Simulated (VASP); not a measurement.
# Rb (Im-3m) in VASP: further runs

Rb is run at these levels: BLYP+D3(BJ); tasks: single point, relaxation of cell and atoms.

Everything below comes from runs of VASP 6.6.1. Logs are shortened: lines on timing, memory, paths and dates and some standing lists are left out, and cuts for length are marked.

### Step 1. The cell of the first run

Symmetry: Im-3m, No. 229, cubic system. The conventional cell has a = 5.442 Å, b = 5.442 Å, c = 5.442 Å, α = 90.00°, β = 90.00°, γ = 90.00°.

### Step 2. Single point, BLYP+D3(BJ)

Input file INCAR:

```
PREC = Accurate ; ENCUT = 520
EDIFF = 1E-6 ; ISMEAR = 0
SIGMA = 0.1 ; LREAL = F
LASPH = T ; NELM = 100
ALGO = Normal ; ISIF = 2
LWAVE = F ; LCHARG = F
GGA = B5 ; ALDAX = 1.0
AGGAX = 1.0 ; AGGAC = 1.0
ALDAC = 0.0 ; IVDW = 12
VDW_S6 = 1.0 ; VDW_S8 = 2.6996
VDW_A1 = 0.4298 ; VDW_A2 = 4.2359
NBANDS = 10
```

Input file KPOINTS:

```
regular mesh
0
Gamma
  10 10 10
```

Input file POSCAR:

```
Rb
1.0
   -2.7212366867      2.7212366867      2.7212366867
    2.7212366867     -2.7212366867      2.7212366867
    2.7212366867      2.7212366867     -2.7212366867
Rb
1
Direct
    0.0000000000      0.0000000000      0.0000000000
```

Potentials or basis: VASP PAW PBE potentials, release 64 (Rb_sv).

Launch:

```sh
cat potpaw_PBE.64/Rb_sv/POTCAR > POTCAR
mpirun -np 1 vasp_std > vasp.out
```

OUTCAR:

```text
PREC = Accurate
   ENCUT = 520
   EDIFF = 1E-6
   ISMEAR = 0
   LREAL = F
   LASPH = T
   NELM = 100
   ISIF = 2
   GGA = B5
   IVDW = 12
 IVDW          = 12

 ion  position               nearest neighbor table
   1  0.000  0.000  0.000-

  LATTYP: Found a body centered cubic cell.
 ALAT       =     5.4424733734

  Lattice vectors:

 A1 = (  -2.7212366867,   2.7212366867,   2.7212366867)
 A2 = (   2.7212366867,  -2.7212366867,   2.7212366867)
 A3 = (   2.7212366867,   2.7212366867,  -2.7212366867)

Analysis of symmetry for initial positions (statically):
=====================================================================
 Subroutine PRICEL returns:
 Original cell was already a primitive cell.

 Routine SETGRP: Setting up the symmetry group for a
 body centered cubic supercell.

 Subroutine GETGRP returns: Found 48 space group operations
[... 9 lines left out ...]

 Routine SETGRP: Setting up the symmetry group for a
 body centered cubic supercell.

 Subroutine GETGRP returns: Found 48 space group operations
[... 11 lines left out ...]
                                     Primitive cell

  volume of cell :      80.6044

  direct lattice vectors                    reciprocal lattice vectors
    -2.721236687  2.721236687  2.721236687     0.000000000  0.183739989  0.183739989
     2.721236687 -2.721236687  2.721236687     0.183739989  0.000000000  0.183739989
     2.721236687  2.721236687 -2.721236687     0.183739989  0.183739989  0.000000000

  length of vectors
     4.713320201  4.713320201  4.713320201     0.259847585  0.259847585  0.259847585

  position of ions in fractional coordinates (direct lattice)
     0.000000000  0.000000000  0.000000000

  ion indices of the primitive-cell ions
   primitive index   ion index
                 1           1

----------------------------------------------------------------------------------------

 KPOINTS: regular mesh

Automatic generation of k-mesh.
 Grid dimensions read from file:
 generate k-points for:   10   10   10

 Generating k-lattice:

  Cartesian coordinates                     Fractional coordinates (reciprocal lattice)
     0.000000000  0.018373999  0.018373999     0.100000000  0.000000000  0.000000000
     0.018373999  0.000000000  0.018373999     0.000000000  0.100000000  0.000000000
     0.018373999  0.018373999  0.000000000     0.000000000  0.000000000  0.100000000

  Length of vectors
     0.025984758  0.025984758  0.025984758

  Shift w.r.t. Gamma in fractional coordinates (k-lattice)
     0.000000000  0.000000000  0.000000000

 Subroutine IBZKPT returns following result:
[... 55 lines left out ...]
   ISIF   =      2    stress and relaxation
   ISYM   =      2    0-nonsym 1-usesym 2-fastsym
   POTIM  = 0.5000    time-step for ionic-motion
   TEBEG  =    0.0;   TEEND  =   0.0 temperature during run
   PSTRESS=    0.0 pullay stress
   NELECT =       9.0000    total number of electrons
   NUPDOWN=      -1.0000    fix difference up-down
   EMIN   =  10.00;   EMAX   =-10.00  energy-range for DOS
   EFERMI =   0.00;   METHOD = LEGACY
   ISMEAR =     0;   SIGMA  =   0.10  broadening in eV -4-tet -1-fermi 0-gaus
   EFERMI_NEDOS =   21; number of points for ismear=-14 and -15
   IALGO  =     38    algorithm
   IMIX   =      4    mixing-type and parameters
     AMIX     =   0.40;   BMIX     =  1.00
     AMIX_MAG =   1.60;   BMIX_MAG =  1.00
  volume/ion in A,a.u.               =      80.60       543.95
  Fermi-wavevector in a.u.,A,eV,Ry     =   0.788320  1.489709  8.455325  0.621449
  Thomas-Fermi vector in A             =   1.893238
   LORBIT       =      0    0 simple, 1 ext, 2 COOP (PROOUT), +10 PAW based schemes
   GGA     = B5    functional components
   LHFCALC =     F    Hartree Fock is set to
   AEXX    =    0.0000 exact exchange contribution
   IVDW    =    12    specifies the selected vdW correction
   LEPSILON=     F    determine dielectric tensor
   LRPA    =     F    only Hartree local field effects (RPA)
 non-spin polarized calculation
 Gauss-broadening in eV      SIGMA  =   0.10
  energy-cutoff  :      520.00
  volume of cell :       80.60
 maximum number of plane-waves:      2214
   NGX = 17   NGY = 17   NGZ = 17

 number of electron       9.0000000 magnetization

 Free energy of the ion-electron system (eV)
  ---------------------------------------------------
  ext. energy  EPLUGINS =         0.00000000
  ---------------------------------------------------
  free energy    TOTEN  =        -0.57937341 eV

  energy without entropy =       -0.57251091  energy(sigma->0) =       -0.57594216

 E-fermi :   0.7553     XC(G=0):  -5.3718

 val. band max:        0.7536231807   @ k =   0.3000   0.2000   0.0000
 cond. band min:       0.7693185997   @ k =  -0.3000   0.4000   0.2000
 fundamental gap:      0.0156954190
 Fermi energy:         0.7552948964

 k-point     1 :       0.0000    0.0000    0.0000
  band No.  band energies     occupation
      1     -28.2338      2.00000
      2     -12.3137      2.00000
      3     -12.3137      2.00000
      4     -12.3137      2.00000
      5      -1.3960      2.00000
      6       4.2997      0.00000
      7       4.2997      0.00000
      8       4.2997      0.00000
      9       5.3412      0.00000
     10       5.3412      0.00000
[... 287 lines left out ...]
 k-point    24 :      -0.3000    0.3000    0.1000
  band No.  band energies     occupation
      1     -28.2281      2.00000
      2     -12.4081      2.00000
      3     -12.3503      2.00000
      4     -12.3248      2.00000
      5      -0.1703      2.00000
      6       2.8786      0.00000
      7       3.5691      0.00000
      8       4.5262      0.00000
      9       5.3762      0.00000
     10       5.7573      0.00000

 [... further k-points ...]

------------------------ aborting loop because EDIFF is reached ----------------------------------------

 Edisp (eV)   -0.29612

 E8    (eV) :    -0.2446

  FORCE on cell =-STRESS in cart. coord.  units (eV):
  Direction    XX          YY          ZZ          XY          YZ          ZX
  --------------------------------------------------------------------------------------
  -------------------------------------------------------------------------------------
  Total       0.00245     0.00245     0.00245    -0.00000    -0.00000    -0.00000
  in kB       0.04868     0.04868     0.04868    -0.00000    -0.00000    -0.00000
  external pressure =        0.05 kB  Pullay stress =        0.00 kB

 VOLUME and BASIS-vectors are now :
 -----------------------------------------------------------------------------
  energy-cutoff  :      520.00
  volume of cell :       80.60
      direct lattice vectors                 reciprocal lattice vectors
    -2.721236687  2.721236687  2.721236687     0.000000000  0.183739989  0.183739989
     2.721236687 -2.721236687  2.721236687     0.183739989  0.000000000  0.183739989
     2.721236687  2.721236687 -2.721236687     0.183739989  0.183739989  0.000000000

 POSITION                                       TOTAL-FORCE (eV/Angst)
 -----------------------------------------------------------------------------------
      0.00000      0.00000      0.00000        -0.000000      0.000000     -0.000000
 -----------------------------------------------------------------------------------
    total drift:                               -0.000000     -0.000000      0.000000

  FREE ENERGIE OF THE ION-ELECTRON SYSTEM (eV)
  ---------------------------------------------------
  free  energy   TOTEN  =        -0.8754982437 eV

  energy  without entropy=       -0.8686357426  energy(sigma->0) =       -0.87206699
```

OSZICAR:

```text
N       E                     dE             d eps       ncg     rms          rms(c)
DAV:   1     0.426411911594E+02    0.42641E+02   -0.33282E+03   940   0.658E+02
DAV:   2     0.186853982148E+01   -0.40773E+02   -0.39985E+02  1076   0.129E+02
DAV:   3    -0.497915325453E+00   -0.23665E+01   -0.23577E+01  1242   0.313E+01
DAV:   4    -0.580555302258E+00   -0.82640E-01   -0.82423E-01  1286   0.519E+00
DAV:   5    -0.582344157342E+00   -0.17889E-02   -0.17887E-02  1266   0.650E-01    0.953E-01
DAV:   6    -0.579944523556E+00    0.23996E-02   -0.36823E-03  1322   0.335E-01    0.578E-01
DAV:   7    -0.579208022875E+00    0.73650E-03   -0.43795E-03  1306   0.375E-01    0.750E-02
DAV:   8    -0.579319543816E+00   -0.11152E-03   -0.24960E-04  1072   0.948E-02    0.157E-02
DAV:   9    -0.579359221663E+00   -0.39678E-04   -0.59884E-05  1110   0.323E-02    0.697E-03
DAV:  10    -0.579372480480E+00   -0.13259E-04   -0.39322E-05  1016   0.247E-02    0.171E-03
DAV:  11    -0.579373407304E+00   -0.92682E-06   -0.17851E-06  1222   0.594E-03
   1 F= -.87549824E+00 E0= -.87206699E+00  d E =-.686250E-02
```

stdout:

```text
POSCAR found type information on POSCAR Rb
 POSCAR found :  1 types and       1 ions
 scaLAPACK will be used
 -----------------------------------------------------------------------------
|                                                                             |
|                                                                             |
|     You enforced a specific xc type in the INCAR file but a different       |
|     I HOPE YOU KNOW WHAT YOU ARE DOING!                                     |
|                                                                             |
 -----------------------------------------------------------------------------

 LDA part: xc-table for (Slater(with rela. corr.)+VWN5), standard interpolation
 POSCAR, INCAR and KPOINTS ok, starting setup
 FFT: planning ... GRIDC
 FFT: planning ... GRID_SOFT
 FFT: planning ... GRID
 WAVECAR not read
 entering main loop
```

Run time: 49 s. Hardware: 1 thread of AMD EPYC 7R43 (Zen 3), shared host; peak memory 0.18 GiB.

What came out:

```
Free energy                : -0.8755 eV
Pressure                   : 0.0 GPa
Dispersion energy per atom : -0.296 eV
```

Levels at points of the mesh, in eV from the Fermi level:
| k point | band 2 | band 3 | band 4 | band 5 | band 6 | band 7 |
| --- | --- | --- | --- | --- | --- | --- |
| (0.00, 0.00, 0.00) | -13.07 | -13.07 | -13.07 | -2.15 | 3.54 | 3.54 |
| (0.50, 0.00, 0.00) | -13.21 | -13.12 | -13.07 | 0.14 | 0.97 | 2.45 |
| (0.50, 0.50, 0.50) | -13.17 | -13.17 | -13.17 | 1.15 | 1.15 | 3.59 |

Caveat: the PAW data sets were made with another functional, which shifts forces and pressure a little; pairwise dispersion overbinds metals, which lowers pressure and volume.

### Step 3. Relaxation of cell and atoms, BLYP+D3(BJ)

This run uses another cell than the first one, of 88.04 Å³/atom, 1.092 times its volume.

Input file INCAR:

```
PREC     = Accurate       # precision mode
ENCUT    = 600            # plane-wave cutoff, eV
EDIFF    = 1E-6           # SCF threshold, eV
ISMEAR   = 0              # smearing method
SIGMA    = 0.1            # smearing width, eV
LREAL    = False          # projectors in reciprocal space
LASPH    = True           # aspherical terms in the spheres
NELM     = 100            # most SCF steps
ALGO     = Fast           # electronic algorithm
ISIF     = 3              # what is computed and relaxed
LWAVE    = False          # write WAVECAR
LCHARG   = False          # write CHGCAR
GGA      = B5             # functional
ALDAX    = 1.0          
AGGAX    = 1.0          
AGGAC    = 1.0          
ALDAC    = 0.0          
IVDW     = 12             # dispersion correction
VDW_S6   = 1.0          
VDW_S8   = 2.6996       
VDW_A1   = 0.4298       
VDW_A2   = 4.2359       
IBRION   = 2              # ionic algorithm
NSW      = 80             # ionic steps
EDIFFG   = -0.005         # ionic threshold
```

Input file KPOINTS:

```
Automatic mesh
0
Gamma
  10 10 10
```

Input file POSCAR:

```
Rb
1.0
   -2.8025000000      2.8025000000      2.8025000000
    2.8025000000     -2.8025000000      2.8025000000
    2.8025000000      2.8025000000     -2.8025000000
Rb
1
Direct
    0.0000000000      0.0000000000      0.0000000000
```

Potentials or basis: VASP PAW PBE potentials, release 64 (Rb_sv).

Launch:

```sh
cat potpaw_PBE.64/Rb_sv/POTCAR > POTCAR
mpirun -np 1 vasp_std > vasp.out
```

Run time: 7.3 min. Hardware: 1 thread of AMD EPYC 7R43 (Zen 3), shared host; peak memory 0.24 GiB.

Results (log left out):

```yaml
Free_energy: -0.8755 eV
Relaxed_volume: 80.71 Å³/atom
Relaxed_cell: a = 4.715 Å, b = 4.715 Å, c = 4.715 Å, α = 109.47°, β = 109.47°, γ = 109.47°
Space_group_after_relaxing_to_0.05_Å: Im-3m (No. 229)
Energy_gained_by_relaxing: 6.2 meV/atom
Ionic_steps: 7
Pressure_after_relaxing: 0.0 GPa
Dispersion_energy_per_atom: -0.296 eV
```

The path:
```csv
step,energy change (eV),largest force (eV/Å),pressure (GPa),volume (Å³)
1,0.0000,0.0000,-0.26,88.04
2,-0.0026,0.0000,-0.21,86.25
3,-0.0062,0.0000,-0.06,81.01
4,-0.0057,0.0000,0.04,78.99
5,-0.0060,0.0000,0.12,79.75
6,-0.0062,0.0000,0.01,80.56
7,-0.0062,0.0000,0.00,80.71
```

Final structure:
```
Rb
1.0
    -2.72239    2.72239    2.72239
     2.72239   -2.72239    2.72239
     2.72239    2.72239   -2.72239
Rb
1
Direct
  0.00000 0.00000 0.00000
```

Levels at points of the mesh, in eV from the Fermi level:
```
           k point  band 1  band 2  band 3  band 4  band 5  band 6  band 7  band 8
(0.00, 0.00, 0.00)  -28.99  -13.07  -13.07  -13.07   -2.15    3.54    3.54    3.54
(0.50, 0.00, 0.00)  -28.98  -13.21  -13.12  -13.07    0.14    0.97    2.45    4.24
(0.50, 0.50, 0.50)  -28.98  -13.17  -13.17  -13.17    1.15    1.15    3.59    3.59
```

Caveat: the PAW data sets were made with another functional, which shifts forces and pressure a little; pairwise dispersion overbinds metals, which lowers pressure and volume.
